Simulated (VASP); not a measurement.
# TiHg in VASP: notebook

TiHg is run at these levels: r2SCAN; tasks: single point.

Everything below comes from runs of VASP 6.6.1. Logs are shortened: lines on timing, memory, paths and dates and some standing lists are left out, and cuts for length are marked.

### Step 1. The cell of the first run

Symmetry: P4/mmm, No. 123, tetragonal system. Conventional cell: a = 2.985 Å, b = 2.985 Å, c = 4.109 Å, α = 90.00°, β = 90.00°, γ = 90.00°. Ti (site symmetry 4/mmm) has 8 Hg at 2.95 Å and 4 Ti at 2.98 Å within 3.9 Å. Hg (site symmetry 4/mmm) has 8 Ti at 2.95 Å and 4 Hg at 2.98 Å within 3.9 Å.

### Step 2. Single point, r2SCAN

Contents of POSCAR:

```
TiHg
1.0
    2.9849054884      0.0000000000      0.0000000000
    0.0000000000      2.9849054884      0.0000000000
    0.0000000000      0.0000000000      4.1086225470
Ti Hg
1 1
Direct
    0.5000000000      0.5000000000      0.5000000000
    0.0000000000      0.0000000000      0.0000000000
```

Contents of INCAR.step1:

```
PREC     = Accurate       # precision mode
ENCUT    = 520            # plane-wave cutoff, eV
ISMEAR   = 0              # smearing method
SIGMA    = 0.1            # smearing width, eV
LREAL    = False          # projectors in reciprocal space
LASPH    = True           # aspherical terms in the spheres
NELM     = 100            # most SCF steps
NBANDS   = 19             # bands
GGA      = PE             # functional
ALGO     = Normal         # electronic algorithm
EDIFF    = 1E-4           # SCF threshold, eV
LWAVE    = True           # write WAVECAR
LCHARG   = False          # write CHGCAR
```

Contents of INCAR.step2:

```
PREC     = Accurate       # precision mode
ENCUT    = 520            # plane-wave cutoff, eV
EDIFF    = 1E-6           # SCF threshold, eV
ISMEAR   = 0              # smearing method
SIGMA    = 0.1            # smearing width, eV
LREAL    = False          # projectors in reciprocal space
LASPH    = True           # aspherical terms in the spheres
NELM     = 100            # most SCF steps
ALGO     = Normal         # electronic algorithm
ISIF     = 2              # what is computed and relaxed
LWAVE    = False          # write WAVECAR
LCHARG   = False          # write CHGCAR
METAGGA  = R2SCAN         # meta-GGA
LMIXTAU  = True         
NBANDS   = 19             # bands
ISTART   = 1
```

Contents of KPOINTS:

```
Automatic mesh
0
Gamma
  14 14 10
```

Potentials or basis: VASP PAW PBE potentials, release 64 (Ti_sv, Hg).

Started as:

```bash
$ cat potpaw_PBE.64/Ti_sv/POTCAR potpaw_PBE.64/Hg/POTCAR > POTCAR
$ cp INCAR.step1 INCAR
$ mpirun -np 1 vasp_std > vasp.out
$ cp INCAR.step2 INCAR
$ mpirun -np 1 vasp_std > vasp.out
```

OUTCAR:

```text
PREC = Accurate
   ENCUT = 520
   EDIFF = 1E-6
   ISMEAR = 0
   LREAL = False
   LASPH = True
   NELM = 100
   ISIF = 2
   METAGGA = R2SCAN
   ISTART = 1

 ion  position               nearest neighbor table
   1  0.500  0.500  0.500-   2 2.95   2 2.95   2 2.95   2 2.95   2 2.95   2 2.95   2 2.95   2 2.95

   2  0.000  0.000  0.000-   1 2.95   1 2.95   1 2.95   1 2.95   1 2.95   1 2.95   1 2.95   1 2.95

  LATTYP: Found a simple tetragonal cell.
 ALAT       =     2.9849054884
 C/A-ratio  =     1.3764665457

  Lattice vectors:

 A1 = (   2.9849054884,   0.0000000000,   0.0000000000)
 A2 = (   0.0000000000,   2.9849054884,   0.0000000000)
 A3 = (   0.0000000000,   0.0000000000,   4.1086225470)

Analysis of symmetry for initial positions (statically):
=====================================================================
 Subroutine PRICEL returns:
 Original cell was already a primitive cell.

 Routine SETGRP: Setting up the symmetry group for a
 simple tetragonal supercell.

 Subroutine GETGRP returns: Found 16 space group operations
 (whereof 16 operations were pure point group operations)
 out of a pool of 16 trial point group operations.

The static configuration has the point symmetry D_4h.

Analysis of symmetry for dynamics (positions and initial velocities):
=====================================================================
 Subroutine PRICEL returns:
 Original cell was already a primitive cell.

 Routine SETGRP: Setting up the symmetry group for a
 simple tetragonal supercell.

 Subroutine GETGRP returns: Found 16 space group operations
 (whereof 16 operations were pure point group operations)
 out of a pool of 16 trial point group operations.

The dynamic configuration has the point symmetry D_4h.

 Subroutine INISYM returns: Found 16 space group operations
 (whereof 16 operations are pure point group operations),
 and found     1 'primitive' translations

----------------------------------------------------------------------------------------

                                     Primitive cell

  volume of cell :      36.6064

  direct lattice vectors                    reciprocal lattice vectors
     2.984905488  0.000000000  0.000000000     0.335018983  0.000000000  0.000000000
     0.000000000  2.984905488  0.000000000     0.000000000  0.335018983  0.000000000
     0.000000000  0.000000000  4.108622547     0.000000000  0.000000000  0.243390574

  length of vectors
     2.984905488  2.984905488  4.108622547     0.335018983  0.335018983  0.243390574

  position of ions in fractional coordinates (direct lattice)
     0.500000000  0.500000000  0.500000000
     0.000000000  0.000000000  0.000000000

  ion indices of the primitive-cell ions
   primitive index   ion index
                 1           1
                 2           2

----------------------------------------------------------------------------------------

 KPOINTS: Automatic mesh

Automatic generation of k-mesh.
 Grid dimensions read from file:
 generate k-points for:   14   14   10

 Generating k-lattice:

  Cartesian coordinates                     Fractional coordinates (reciprocal lattice)
     0.023929927  0.000000000  0.000000000     0.071428571  0.000000000  0.000000000
     0.000000000  0.023929927  0.000000000     0.000000000  0.071428571  0.000000000
     0.000000000  0.000000000  0.024339057     0.000000000  0.000000000  0.100000000

  Length of vectors
     0.023929927  0.023929927  0.024339057

  Shift w.r.t. Gamma in fractional coordinates (k-lattice)
     0.000000000  0.000000000  0.000000000

 Subroutine IBZKPT returns following result:
 ===========================================

 Found    216 irreducible k-points:

 Following reciprocal coordinates:
            Coordinates               Weight
  0.000000  0.000000  0.000000      1.000000
  0.071429  0.000000  0.000000      4.000000
  0.142857  0.000000  0.000000      4.000000
  0.214286  0.000000  0.000000      4.000000
  0.285714  0.000000  0.000000      4.000000
  0.357143  0.000000  0.000000      4.000000
[... 16 lines left out ...]
  0.285714  0.214286  0.000000      8.000000
  0.357143  0.214286  0.000000      8.000000
 [... further k-points ...]
   k-points           NKPTS =    216   k-points in BZ     NKDIM =    216   number of bands    NBANDS=     19
   number of dos      NEDOS =    301   number of ions     NIONS =      2
   total plane-waves  NPLWV =  18432
   dimension x,y,z NGX =    24 NGY =   24 NGZ =   32
   dimension x,y,z NGXF=    48 NGYF=   48 NGZF=   64
   ions per type =               1   1
   NGX,Y,Z   is equivalent  to a cutoff of  13.37, 13.37, 12.95 a.u.
   NGXF,Y,Z  is equivalent  to a cutoff of  26.73, 26.73, 25.90 a.u.
 SYSTEM =  unknown system
   PREC   = accura    normal or accurate (medium, high low for compatibility)
   ISTART =      1    job   : 0-new  1-cont  2-samecut
   ICHARG =      0    charge: 1-file 2-atom 10-const
   ISPIN  =      1    spin polarized calculation?
   LNONCOLLINEAR =      F non collinear calculations
   LSORBIT =      F    spin-orbit coupling
   LASPH  =      T    aspherical Exc in radial PAW
   ENCUT  =  520.0 eV  38.22 Ry    6.18 a.u.   5.55  5.55  7.64*2*pi/ulx,y,z
   NELM   =    100;   NELMIN=  2; NELMDL=  0     # of ELM steps
   EDIFF  = 0.1E-05   stopping-criterion for ELM
   LREAL  =      F    real-space projection
   EDIFFG = 0.1E-04   stopping-criterion for IOM
   NSW    =      0    number of steps for IOM
   IBRION =     -1    ionic relax: 0-MD 1-quasi-New 2-CG
   NFREE  =      0    steps in history (QN), initial steepest desc. (CG)
   ISIF   =      2    stress and relaxation
   ISYM   =      2    0-nonsym 1-usesym 2-fastsym
   POTIM  = 0.5000    time-step for ionic-motion
   TEBEG  =    0.0;   TEEND  =   0.0 temperature during run
   PSTRESS=    0.0 pullay stress
   NELECT =      24.0000    total number of electrons
   NUPDOWN=      -1.0000    fix difference up-down
   EMIN   =  10.00;   EMAX   =-10.00  energy-range for DOS
   EFERMI =   0.00;   METHOD = LEGACY
   ISMEAR =     0;   SIGMA  =   0.10  broadening in eV -4-tet -1-fermi 0-gaus
   EFERMI_NEDOS =   21; number of points for ismear=-14 and -15
   IALGO  =     38    algorithm
   IMIX   =      4    mixing-type and parameters
     AMIX     =   0.40;   BMIX     =  1.00
     AMIX_MAG =   1.60;   BMIX_MAG =  1.00
  volume/ion in A,a.u.               =      18.30       123.52
  Fermi-wavevector in a.u.,A,eV,Ry     =   1.422196  2.687561 27.519706  2.022641
  Thomas-Fermi vector in A             =   2.542925
   LORBIT       =      0    0 simple, 1 ext, 2 COOP (PROOUT), +10 PAW based schemes
   METAGGA = R2SCAN    functional components
   LHFCALC =     F    Hartree Fock is set to
   AEXX    =    0.0000 exact exchange contribution
   IVDW    =     0    specifies the selected vdW correction
   LEPSILON=     F    determine dielectric tensor
   LRPA    =     F    only Hartree local field effects (RPA)
 non-spin polarized calculation
 Gauss-broadening in eV      SIGMA  =   0.10
  energy-cutoff  :      520.00
  volume of cell :       36.61
 maximum number of plane-waves:      1007
 NGX is ok and might be reduce to    24
   NGX = 11   NGY = 11   NGZ = 15

 number of electron      23.9999997 magnetization

 Free energy of the ion-electron system (eV)
  ---------------------------------------------------
  ext. energy  EPLUGINS =         0.00000000
  ---------------------------------------------------
  free energy    TOTEN  =       -62.41440376 eV

  energy without entropy =      -62.40399504  energy(sigma->0) =      -62.40919940

 E-fermi :   6.4165     XC(G=0): -12.7410

 val. band max:        6.4127459515   @ k =   0.2857   0.0000   0.1000
 cond. band min:       6.4193788450   @ k =   0.1429   0.1429   0.0000
 fundamental gap:      0.0066328935
 Fermi energy:         6.4164586722

 k-point     1 :       0.0000    0.0000    0.0000
  band No.  band energies     occupation
      1     -53.0550      2.00000
      2     -28.4573      2.00000
      3     -28.0212      2.00000
      4     -28.0211      2.00000
      5      -3.4838      2.00000
      6      -2.6659      2.00000
[... 11 lines left out ...]
     18      15.7693      0.00000
     19      15.7693      0.00000

 k-point     2 :       0.0714    0.0000    0.0000
  band No.  band energies     occupation
      1     -53.0534      2.00000
      2     -28.4559      2.00000
      3     -28.0361      2.00000
      4     -28.0200      2.00000
      5      -3.3724      2.00000
      6      -2.6142      2.00000
[... 11 lines left out ...]
     18      15.1954      0.00000
     19      15.9801      0.00000

 k-point     3 :       0.1429    0.0000    0.0000
  band No.  band energies     occupation
      1     -53.0491      2.00000
      2     -28.4518      2.00000
      3     -28.0778      2.00000
      4     -28.0166      2.00000
      5      -3.0853      2.00000
      6      -2.4228      2.00000
[... 11 lines left out ...]
     18      14.4725      0.00000
     19      16.5782      0.00000

 k-point     4 :       0.2143    0.0000    0.0000
  band No.  band energies     occupation
      1     -53.0427      2.00000
      2     -28.4459      2.00000
      3     -28.1378      2.00000
      4     -28.0117      2.00000
      5      -2.7957      2.00000
      6      -1.9561      2.00000
[... 11 lines left out ...]
     18      14.2455      0.00000
     19      17.4877      0.00000

 k-point     5 :       0.2857    0.0000    0.0000
  band No.  band energies     occupation
      1     -53.0357      2.00000
      2     -28.4393      2.00000
      3     -28.2037      2.00000
      4     -28.0063      2.00000
      5      -2.6092      2.00000
      6      -1.6900      2.00000
[... 11 lines left out ...]
     18      14.1703      0.00000
     19      18.6298      0.00000
[... 334 lines left out ...]
      2     -28.4215      2.00000
      3     -28.3099      2.00000
      4     -28.0502      2.00000
      5      -1.9544      2.00000
      6      -1.9497      2.00000
[... 11 lines left out ...]
     18      15.5249      0.00000
     19      16.6824      0.00000

 k-point    22 :       0.2143    0.2143    0.0000
  band No.  band energies     occupation
      1     -53.0307      2.00000
      2     -28.4338      2.00000
      3     -28.1301      2.00000
      4     -28.1212      2.00000
      5      -1.8292      2.00000
      6      -1.8055      2.00000
[... 11 lines left out ...]
     18      12.6179      0.00000
     19      15.0327      0.00000

 k-point    23 :       0.2857    0.2143    0.0000
  band No.  band energies     occupation
      1     -53.0237      2.00000
      2     -28.4269      2.00000
      3     -28.1905      2.00000
      4     -28.1185      2.00000
      5      -1.7998      2.00000
      6      -1.6076      2.00000
[... 11 lines left out ...]
     18      13.1709      0.00000
     19      15.2295      0.00000

 k-point    24 :       0.3571    0.2143    0.0000
  band No.  band energies     occupation
      1     -53.0175      2.00000
      2     -28.4206      2.00000
      3     -28.2480      2.00000
      4     -28.1124      2.00000
      5      -1.8308      2.00000
      6      -1.7885      2.00000
[... 11 lines left out ...]
     18      13.7276      0.00000
     19      15.6904      0.00000

 [... further k-points ...]

------------------------ aborting loop because EDIFF is reached ----------------------------------------

  FORCE on cell =-STRESS in cart. coord.  units (eV):
  Direction    XX          YY          ZZ          XY          YZ          ZX
  --------------------------------------------------------------------------------------
  -------------------------------------------------------------------------------------
  Total        0.1884789      0.1884789      0.1509548      0.0000000     -0.0000000      0.0000000
  in kB        8.2492784      8.2492784      6.6069371      0.0000000     -0.0000000      0.0000000
  external PRESSURE =       7.7018313 kB  Pullay stress =       0.0000000 kB

 VOLUME and BASIS-vectors are now :
 -----------------------------------------------------------------------------
  energy-cutoff  :      520.00
  volume of cell :       36.61
      direct lattice vectors                 reciprocal lattice vectors
     2.984905488  0.000000000  0.000000000     0.335018983  0.000000000  0.000000000
     0.000000000  2.984905488  0.000000000     0.000000000  0.335018983  0.000000000
     0.000000000  0.000000000  4.108622547     0.000000000  0.000000000  0.243390574

 POSITION                                       TOTAL-FORCE (eV/Angst)
 -----------------------------------------------------------------------------------
      1.49245      1.49245      2.05431         0.000000      0.000000      0.000000
      0.00000      0.00000      0.00000         0.000000      0.000000      0.000000
 -----------------------------------------------------------------------------------
    total drift:                                0.000000      0.000000     -0.000000

  FREE ENERGIE OF THE ION-ELECTRON SYSTEM (eV)
  ---------------------------------------------------
  free  energy   TOTEN  =       -62.4144037601 eV

  energy  without entropy=      -62.4039950374  energy(sigma->0) =      -62.40919940
```

Run time: 2.3 min. Hardware: 1 thread of Intel Xeon 6975P-C (Granite Rapids), shared host; peak memory 0.28 GiB.

Results:

- Free energy: -62.4144 eV
- Pressure: 0.8 GPa
- Band gap on the k mesh: zero (band 12 reaches 7.18 eV, above the bottom of band 13 at 6.03 eV)

Caveat: the PAW data sets were made with another functional, which shifts forces and pressure a little; spin-orbit coupling is left out, which moves the levels of the heavy elements.

### Step 3. Single point, r2SCAN (shear of c along a, cell held: +2.0 %)

Edit POSCAR of step 2 so:

```diff
@@ -4,3 +4,3 @@
     0.0000000000      2.9849054884      0.0000000000
-    0.0000000000      0.0000000000      4.1086225470
+    0.0821724509      0.0000000000      4.1086225470
 Ti Hg
```

Contents of INCAR.step1:

```
SYSTEM = TiHg
ALGO = Normal
EDIFF = 1E-4
ENCUT = 520
GGA = PE
ISMEAR = 0
LASPH = .TRUE.
LCHARG = .FALSE.
LREAL = .FALSE.
LWAVE = .TRUE.
NBANDS = 19
NELM = 100
PREC = Accurate
SIGMA = 0.1
```

Contents of INCAR.step2:

```
SYSTEM = TiHg
ALGO = Normal
EDIFF = 1E-6
ENCUT = 520
ISIF = 2
ISMEAR = 0
ISTART = 1
LASPH = .TRUE.
LCHARG = .TRUE.
LELF = .TRUE.
LMIXTAU = .TRUE.
LREAL = .FALSE.
LVHAR = .TRUE.
LWAVE = .FALSE.
METAGGA = R2SCAN
NBANDS = 19
NELM = 100
PREC = Accurate
SIGMA = 0.1
```

Contents of KPOINTS:

```
k-points
0
G
  14 14 10
  0 0 0
```

Potentials or basis: VASP PAW PBE potentials, release 64 (Ti_sv, Hg).

Started as:

```bash
$ cat potpaw_PBE.64/Ti_sv/POTCAR potpaw_PBE.64/Hg/POTCAR > POTCAR
$ cp INCAR.step1 INCAR
$ mpirun -np 1 vasp_std > vasp.out
$ cp INCAR.step2 INCAR
$ mpirun -np 1 vasp_std > vasp.out
```

Wall time 6.5 min (1 thread of Intel Xeon 6975P-C (Granite Rapids), shared host); peak memory 0.49 GiB.

It converged, with:

```
Free energy            : -62.4108 eV
Pressure               : 0.8 GPa
Band gap on the k mesh : zero (band 12 reaches 7.18 eV, above the bottom of band 13 at 6.03 eV)
```

Stress tensor (GPa, compression positive):
```
 0.84  0.00 -1.59
 0.00  0.89  0.00
-1.59  0.00  0.74
```

Levels at points of the mesh, in eV from the Fermi level:
```csv
k point,band 8,band 9,band 10,band 11,band 12,band 13,band 14,band 15,band 16,band 17
"(0.00, 0.00, 0.00)",-7.37,-7.37,-6.88,-0.58,-0.34,0.88,2.10,2.10,2.89,7.52
"(0.50, 0.00, 0.00)",-7.61,-7.18,-3.88,-3.66,-1.18,-0.38,1.53,1.93,3.77,7.96
"(0.00, 0.50, 0.00)",-7.61,-7.18,-3.88,-3.66,-1.18,-0.39,1.53,1.93,3.77,8.00
"(0.50, 0.50, 0.00)",-7.84,-6.13,-2.10,0.29,0.29,1.22,1.22,1.63,3.34,4.53
"(0.00, 0.00, 0.50)",-7.32,-6.91,-6.86,-5.03,-0.84,0.78,1.40,1.41,2.84,12.69
"(0.50, 0.00, 0.50)",-7.31,-7.30,-3.75,-1.88,-0.97,-0.33,1.96,2.10,2.14,3.69
"(0.00, 0.50, 0.50)",-7.34,-7.27,-3.75,-1.87,-0.99,-0.33,1.96,2.10,2.15,3.70
"(0.50, 0.50, 0.50)",-7.11,-6.12,-2.09,-1.73,-1.73,1.45,1.78,3.35,5.86,5.86
```

Caveat: the cell differs from its parent crystal (shear of c along a, cell held: +2.0 %); the PAW data sets were made with another functional, which shifts forces and pressure a little; spin-orbit coupling is left out, which moves the levels of the heavy elements.
